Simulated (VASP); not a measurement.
# HS2NO4F2 (P2_1) in VASP: electric field gradients with r2SCAN

Aim: the electric field gradients of HS2NO4F2 with r2SCAN.

All numbers are computed with VASP 6.6.1; they aren't measurements. Logs are shortened: lines on timing, memory, paths and dates and some standing lists are left out, and cuts for length are marked.

## 1. The cell of the first run

It takes space group P2_1 (No. 4, monoclinic). Conventional cell: a = 5.297 Å, b = 7.978 Å, c = 6.926 Å, α = 90.00°, β = 100.36°, γ = 90.00°. Within 1.4 Å of H (site symmetry 1) lie 1 N at 1.03 Å. Within 1.9 Å of S (site symmetry 1) lie 2 O at 1.42 Å and 1 F at 1.58 Å and 1 N at 1.65 Å. Within 1.9 Å of S (site symmetry 1) lie 2 O at 1.42 Å and 1 F at 1.58 Å and 1 N at 1.67 Å. Within 1.4 Å of N (site symmetry 1) lie 1 H at 1.03 Å. Within 1.9 Å of O (site symmetry 1) lie 1 S at 1.42 Å. Within 1.9 Å of O (site symmetry 1) lie 1 S at 1.42 Å. O (site symmetry 1) has 1 S at 1.42 Å within 1.9 Å. Within 1.9 Å of O (site symmetry 1) lie 1 S at 1.42 Å.

## 2. Electric field gradients, r2SCAN

POSCAR reads:

```
HS2NO4F2
1.0
    5.2968020000      0.0000000000      0.0000000000
    0.0000000000      7.9784170000      0.0000000000
   -1.2460630000      0.0000000000      6.8133490000
H S N O F
2 4 2 8 4
Direct
    0.0413930000      0.0043570000      0.7798800000
    0.9586070000      0.5043570000      0.2201200000
    0.6764280000      0.9323140000      0.8951560000
    0.3235720000      0.4323140000      0.1048440000
    0.7710140000      0.2096920000      0.6334130000
    0.2289860000      0.7096920000      0.3665870000
    0.8469190000      0.0283510000      0.7514320000
    0.1530810000      0.5283510000      0.2485680000
    0.7976100000      0.7760630000      0.9489500000
    0.2023900000      0.2760630000      0.0510500000
    0.4111560000      0.9495380000      0.8135180000
    0.5888440000      0.4495380000      0.1864820000
    0.6370510000      0.3188650000      0.7418740000
    0.3629490000      0.8188650000      0.2581260000
    0.9906080000      0.2561710000      0.5548290000
    0.0093920000      0.7561710000      0.4451710000
    0.7265680000      0.0468650000      0.0850770000
    0.2734320000      0.5468650000      0.9149230000
    0.5639320000      0.1409830000      0.4573730000
    0.4360680000      0.6409830000      0.5426270000
```

INCAR.step1 reads:

```
  PREC = Accurate
  ENCUT = 520
  ISMEAR = -1
  SIGMA = 0.02
  LREAL = Auto
  LASPH = True
  NELM = 100
  NBANDS = 72
  GGA = PE
  ALGO = Normal
  EDIFF = 1E-4
  LWAVE = True
  LCHARG = False
```

INCAR.step2 reads:

```
  PREC = Accurate
  ENCUT = 520
  EDIFF = 1E-8
  ISMEAR = -1
  SIGMA = 0.02
  LREAL = Auto
  LASPH = True
  NELM = 100
  ALGO = Normal
  ISIF = 2
  LWAVE = False
  LCHARG = False
  METAGGA = R2SCAN
  LMIXTAU = True
  LEFG = True
  NBANDS = 72
  ISTART = 1
```

KPOINTS reads:

```
regular mesh
0
Gamma
  5 3 4
```

Potentials or basis: VASP PAW PBE potentials, release 64 (H, S, N, O, F).

Command:

```console
$ cat potpaw_PBE.64/H/POTCAR potpaw_PBE.64/S/POTCAR potpaw_PBE.64/N/POTCAR potpaw_PBE.64/O/POTCAR potpaw_PBE.64/F/POTCAR > POTCAR
$ cp INCAR.step1 INCAR
$ mpirun -np 1 vasp_std > vasp.out
$ cp INCAR.step2 INCAR
$ mpirun -np 1 vasp_std > vasp.out
```

OUTCAR:

```text
PREC = Accurate
   ENCUT = 520
   EDIFF = 1E-8
   ISMEAR = -1
   LREAL = Auto
   LASPH = True
   NELM = 100
   ISIF = 2
   METAGGA = R2SCAN
   ISTART = 1

 ion  position               nearest neighbor table
   1  0.041  0.004  0.780-   7 1.03
   2  0.959  0.504  0.220-   8 1.03
   3  0.676  0.932  0.895-   9 1.42  11 1.42  17 1.58   7 1.65
   4  0.324  0.432  0.105-  10 1.42  12 1.42  18 1.58   8 1.65
   5  0.771  0.210  0.633-  15 1.42  13 1.42  19 1.58   7 1.67
   6  0.229  0.710  0.367-  16 1.42  14 1.42  20 1.58   8 1.67
   7  0.847  0.028  0.751-   1 1.03   3 1.65   5 1.67
   8  0.153  0.528  0.249-   2 1.03   4 1.65   6 1.67
   9  0.798  0.776  0.949-   3 1.42
  10  0.202  0.276  0.051-   4 1.42
  11  0.411  0.950  0.814-   3 1.42
  12  0.589  0.450  0.186-   4 1.42
  13  0.637  0.319  0.742-   5 1.42
  14  0.363  0.819  0.258-   6 1.42
  15  0.991  0.256  0.555-   5 1.42
  16  0.009  0.756  0.445-   6 1.42
  17  0.727  0.047  0.085-   3 1.58
  18  0.273  0.547  0.915-   4 1.58
  19  0.564  0.141  0.457-   5 1.58
  20  0.436  0.641  0.543-   6 1.58

  LATTYP: Found a simple monoclinic cell.
 ALAT       =     5.2968020000
 B/A-ratio  =     1.5062705761
 C/A-ratio  =     1.3076485188
 COS(beta)  =    -0.1799016868

  Lattice vectors:

 A1 = (   5.2968020000,   0.0000000000,   0.0000000000)
 A2 = (   0.0000000000,   7.9784170000,   0.0000000000)
 A3 = (  -1.2460630000,   0.0000000000,   6.8133490000)

Analysis of symmetry for initial positions (statically):
=====================================================================
 Subroutine PRICEL returns:
 Original cell was already a primitive cell.

 Routine SETGRP: Setting up the symmetry group for a
 simple monoclinic supercell.

 Subroutine GETGRP returns: Found  2 space group operations
 (whereof  1 operations were pure point group operations)
 out of a pool of  4 trial point group operations.

The static configuration has the point symmetry C_1 .
 The point group associated with its full space group is C_2 .

Analysis of symmetry for dynamics (positions and initial velocities):
=====================================================================
 Subroutine PRICEL returns:
 Original cell was already a primitive cell.

 Routine SETGRP: Setting up the symmetry group for a
 simple monoclinic supercell.

 Subroutine GETGRP returns: Found  2 space group operations
 (whereof  1 operations were pure point group operations)
 out of a pool of  4 trial point group operations.

The dynamic configuration has the point symmetry C_1 .
 The point group associated with its full space group is C_2 .

 Subroutine INISYM returns: Found  2 space group operations
 (whereof  1 operations are pure point group operations),
 and found     1 'primitive' translations

----------------------------------------------------------------------------------------

                                     Primitive cell

  volume of cell :     287.9328

  direct lattice vectors                    reciprocal lattice vectors
     5.296802000  0.000000000  0.000000000     0.188793162  0.000000000  0.034527539
     0.000000000  7.978417000  0.000000000     0.000000000  0.125338147  0.000000000
    -1.246063000  0.000000000  6.813349000     0.000000000  0.000000000  0.146770700

  length of vectors
     5.296802000  7.978417000  6.926355289     0.191924488  0.125338147  0.146770700

  position of ions in fractional coordinates (direct lattice)
     0.041393000  0.004357000  0.779880000
     0.958607000  0.504357000  0.220120000
     0.676428000  0.932314000  0.895156000
     0.323572000  0.432314000  0.104844000
     0.771014000  0.209692000  0.633413000
     0.228986000  0.709692000  0.366587000
[... 12 lines left out ...]
     0.563932000  0.140983000  0.457373000
     0.436068000  0.640983000  0.542627000

  ion indices of the primitive-cell ions
   primitive index   ion index
                 1           1
                 2           2
                 3           3
                 4           4
                 5           5
[... 66 lines left out ...]
   k-points           NKPTS =     22   k-points in BZ     NKDIM =     22   number of bands    NBANDS=     72
   number of dos      NEDOS =    301   number of ions     NIONS =     20
   total plane-waves  NPLWV = 129600
   dimension x,y,z NGX =    40 NGY =   60 NGZ =   54
   dimension x,y,z NGXF=    80 NGYF=  120 NGZF=  108
   ions per type =               2   4   2   8   4
   NGX,Y,Z   is equivalent  to a cutoff of  12.55, 12.50, 12.96 a.u.
   NGXF,Y,Z  is equivalent  to a cutoff of  25.11, 25.00, 25.92 a.u.
 SYSTEM =  unknown system
   PREC   = accura    normal or accurate (medium, high low for compatibility)
   ISTART =      1    job   : 0-new  1-cont  2-samecut
   ICHARG =      0    charge: 1-file 2-atom 10-const
   ISPIN  =      1    spin polarized calculation?
   LNONCOLLINEAR =      F non collinear calculations
   LSORBIT =      F    spin-orbit coupling
   LASPH  =      T    aspherical Exc in radial PAW
   ENCUT  =  520.0 eV  38.22 Ry    6.18 a.u.   9.85 14.83 12.88*2*pi/ulx,y,z
   NELM   =    100;   NELMIN=  2; NELMDL=  0     # of ELM steps
   EDIFF  = 0.1E-07   stopping-criterion for ELM
   LREAL  =      T    real-space projection
   EDIFFG = 0.1E-06   stopping-criterion for IOM
   NSW    =      0    number of steps for IOM
   IBRION =     -1    ionic relax: 0-MD 1-quasi-New 2-CG
   NFREE  =      0    steps in history (QN), initial steepest desc. (CG)
   ISIF   =      2    stress and relaxation
   ISYM   =      2    0-nonsym 1-usesym 2-fastsym
   POTIM  = 0.5000    time-step for ionic-motion
   TEBEG  =    0.0;   TEEND  =   0.0 temperature during run
   PSTRESS=    0.0 pullay stress
   NELECT =     112.0000    total number of electrons
   NUPDOWN=      -1.0000    fix difference up-down
   EMIN   =  10.00;   EMAX   =-10.00  energy-range for DOS
   EFERMI =   0.00;   METHOD = LEGACY
   ISMEAR =    -1;   SIGMA  =   0.02  broadening in eV -4-tet -1-fermi 0-gaus
   EFERMI_NEDOS =   21; number of points for ismear=-14 and -15
   IALGO  =     38    algorithm
   IMIX   =      4    mixing-type and parameters
     AMIX     =   0.40;   BMIX     =  1.00
     AMIX_MAG =   1.60;   BMIX_MAG =  1.00
  volume/ion in A,a.u.               =      14.40        97.15
  Fermi-wavevector in a.u.,A,eV,Ry     =   1.195044  2.258305 19.430882  1.428130
  Thomas-Fermi vector in A             =   2.331019
   LORBIT       =      0    0 simple, 1 ext, 2 COOP (PROOUT), +10 PAW based schemes
   METAGGA = R2SCAN    functional components
   LHFCALC =     F    Hartree Fock is set to
   AEXX    =    0.0000 exact exchange contribution
   IVDW    =     0    specifies the selected vdW correction
   LEPSILON=     F    determine dielectric tensor
   LRPA    =     F    only Hartree local field effects (RPA)
 non-spin polarized calculation
  energy-cutoff  :      520.00
  volume of cell :      287.93
 maximum number of plane-waves:      7779
   NGX = 19   NGY = 29   NGZ = 25

 number of electron     112.0000009 magnetization

 Free energy of the ion-electron system (eV)
  ---------------------------------------------------
  ext. energy  EPLUGINS =         0.00000000
  ---------------------------------------------------
  free energy    TOTEN  =      -140.42807629 eV

  energy without entropy =     -140.42807629  energy(sigma->0) =     -140.42807629

 E-fermi :  -1.9669     XC(G=0):  -8.4213

 val. band max:       -2.4745856540   @ k =   0.4000   0.0000  -0.0000
 cond. band min:       4.0245826253   @ k =   0.0000   0.0000   0.0000
 fundamental gap:      6.4991682793
 Fermi energy:        -1.9668992930

 k-point     1 :       0.0000    0.0000    0.0000
  band No.  band energies     occupation
      1     -28.1665      2.00000
      2     -28.1330      2.00000
      3     -28.0147      2.00000
      4     -28.0112      2.00000
      5     -24.6397      2.00000
      6     -24.6307      2.00000
[... 1551 lines left out ...]
     67       7.4120      0.00000
     68       7.6242      0.00000
 [bands above 68 left out]

------------------------ aborting loop because EDIFF is reached ----------------------------------------

  FORCE on cell =-STRESS in cart. coord.  units (eV):
  Direction    XX          YY          ZZ          XY          YZ          ZX
  --------------------------------------------------------------------------------------
  -------------------------------------------------------------------------------------
  Total       -8.4039248     -7.0018351     -6.3700449      0.0000000      0.0000000     -0.1857576
  in kB      -46.7629216    -38.9611130    -35.4455704      0.0000000      0.0000000     -1.0336326
  external PRESSURE =     -40.3898683 kB  Pullay stress =       0.0000000 kB

 VOLUME and BASIS-vectors are now :
 -----------------------------------------------------------------------------
  energy-cutoff  :      520.00
  volume of cell :      287.93
      direct lattice vectors                 reciprocal lattice vectors
     5.296802000  0.000000000  0.000000000     0.188793162  0.000000000  0.034527539
     0.000000000  7.978417000  0.000000000     0.000000000  0.125338147  0.000000000
    -1.246063000  0.000000000  6.813349000     0.000000000  0.000000000  0.146770700

 POSITION                                       TOTAL-FORCE (eV/Angst)
 -----------------------------------------------------------------------------------
     -0.75253      0.03476      5.31359        -0.204547     -0.042649     -0.085960
      4.80327      4.02397      1.49975         0.204547     -0.042649      0.085960
      2.46748      7.43839      6.09901        -0.052594     -0.113493      0.154516
      1.58325      3.44918      0.71434         0.052594     -0.113493     -0.154516
      3.29464      1.67301      4.31566        -0.096754      0.105409     -0.018033
      0.75610      5.66222      2.49769         0.096754      0.105409      0.018033
[... 12 lines left out ...]
      2.41712      1.12482      3.11624         0.325606      0.199609      0.528047
      1.63362      5.11403      3.69711        -0.325606      0.199609     -0.528047
 -----------------------------------------------------------------------------------
    total drift:                                0.000001     -0.003285     -0.000002

  FREE ENERGIE OF THE ION-ELECTRON SYSTEM (eV)
  ---------------------------------------------------
  free  energy   TOTEN  =      -140.4280762873 eV

  energy  without entropy=     -140.4280762873  energy(sigma->0) =     -140.42807629

 Electric field gradients (V/A^2)
---------------------------------------------------------------------
 ion       V_xx      V_yy      V_zz      V_xy      V_xz      V_yz
---------------------------------------------------------------------
   1      27.053   -12.983   -14.071    -7.647     7.450    -4.873
   2      27.053   -12.983   -14.071     7.647     7.450     4.873
   3     -49.503   -13.098    62.601    41.881   -39.467    52.277
   4     -49.503   -13.098    62.601   -41.881   -39.467   -52.277
   5     -52.679    21.008    31.670    26.889    85.030    -5.176
   6     -52.679    21.008    31.670   -26.889    85.030     5.176
[... 12 lines left out ...]
  19     -18.064   -78.934    96.998    75.695   164.224    89.565
  20     -18.064   -78.934    96.998   -75.695   164.224   -89.565
---------------------------------------------------------------------

 Electric field gradients after diagonalization (V/A^2)
 (convention: |V_zz| > |V_xx| > |V_yy|)
----------------------------------------------------------------------
 ion       V_xx      V_yy      V_zz     asymmetry (V_yy - V_xx)/ V_zz
----------------------------------------------------------------------
   1     -18.436   -11.567    30.003       0.229
   2     -18.436   -11.567    30.003       0.229
   3      91.495     9.357  -100.853       0.814
   4      91.495     9.357  -100.853       0.814
   5      85.963    24.453  -110.416       0.557
   6      85.963    24.453  -110.416       0.557
[... 12 lines left out ...]
  19    -139.131  -115.329   254.460       0.094
  20    -139.131  -115.329   254.460       0.094
----------------------------------------------------------------------

           NMR quadrupolar parameters

 Cq : quadrupolar parameter    Cq=e*Q*V_zz/h
 eta: asymmetry parameters     (V_yy - V_xx)/ V_zz
 Q  : nuclear electric quadrupole moment in mb (millibarn)
----------------------------------------------------------------------
 ion       Cq(MHz)       eta       Q (mb)
----------------------------------------------------------------------
   1       0.073       0.229       1.000
   2       0.073       0.229       1.000
   3      -0.244       0.814       1.000
   4      -0.244       0.814       1.000
   5      -0.267       0.557       1.000
   6      -0.267       0.557       1.000
[... 12 lines left out ...]
  19       0.615       0.094       1.000
  20       0.615       0.094       1.000
----------------------------------------------------------------------
```

Wall time 49 min (1 thread of Intel Xeon 6975P-C (Granite Rapids), shared host); peak memory 0.55 GiB.

What came out:

```yaml
Free_energy: -140.4281 eV
Pressure: -4.0 GPa
Largest_force: 0.929 eV/Å
Band_gap_on_the_k_mesh: 6.50 eV (least direct gap 6.57 eV)
Largest_electric_field_gradient_by_atom: H +30.0; S -100.9, -110.4 (each value once); N -114.1; O +121.2, +125.5, +119.1 (each value once); F +255.4, +254.5 (each value once) V/Å²
```

Forces in eV/Å, atoms in the order of the input:
```
H   -0.205 -0.043 -0.086
H    0.205 -0.043  0.086
S   -0.053 -0.113  0.155
S    0.053 -0.113 -0.155
S   -0.097  0.105 -0.018
S    0.097  0.105  0.018
N   -0.063  0.160  0.139
N    0.063  0.160 -0.139
O   -0.360  0.835 -0.193
O    0.360  0.835  0.193
O    0.736  0.005  0.254
O   -0.736  0.005 -0.254
O    0.469 -0.593 -0.423
O   -0.469 -0.593  0.423
O   -0.685 -0.210  0.305
O    0.685 -0.210 -0.305
F   -0.028 -0.345 -0.536
F    0.028 -0.345  0.536
F    0.326  0.200  0.528
F   -0.326  0.200 -0.528
```

Stress tensor (GPa, compression positive):
```
-4.68  0.00 -0.10
 0.00 -3.90  0.00
-0.10  0.00 -3.54
```

Levels at points of the mesh, in eV from the valence-band top:
```
           k point  band 53  band 54  band 55  band 56  band 57  band 58  band 59  band 60
(0.00, 0.00, 0.00)    -0.44    -0.37    -0.08    -0.07     6.50     7.51     7.79     7.99
(0.00, 0.00, 0.50)    -0.44    -0.38    -0.10    -0.06     7.21     7.28     7.68     8.00
```

Electric field gradients, principal values (V/Å²):
```csv
atom,least,middle,greatest (by size)
1 H,-11.567,-18.436,30.003
2 H,-11.567,-18.436,30.003
3 S,9.357,91.495,-100.853
4 S,9.357,91.495,-100.853
5 S,24.453,85.963,-110.416
6 S,24.453,85.963,-110.416
7 N,30.879,83.253,-114.131
8 N,30.879,83.253,-114.131
9 O,-56.990,-64.203,121.194
10 O,-56.990,-64.203,121.194
11 O,-60.706,-64.763,125.469
12 O,-60.706,-64.763,125.469
13 O,-57.759,-61.375,119.135
14 O,-57.759,-61.375,119.135
15 O,-47.869,-71.235,119.105
16 O,-47.869,-71.235,119.105
17 F,-121.456,-133.947,255.403
18 F,-121.456,-133.947,255.403
19 F,-115.329,-139.131,254.460
20 F,-115.329,-139.131,254.460
```

Caveat: the cell stands under tension; without QUAD_EFG the Cq values of the log hold for a quadrupole moment of 1 mb, not for the nuclei; the PAW data sets were made with another functional, which shifts forces and pressure a little; an odd mesh through Γ misses points on the zone boundary, where band edges can lie.
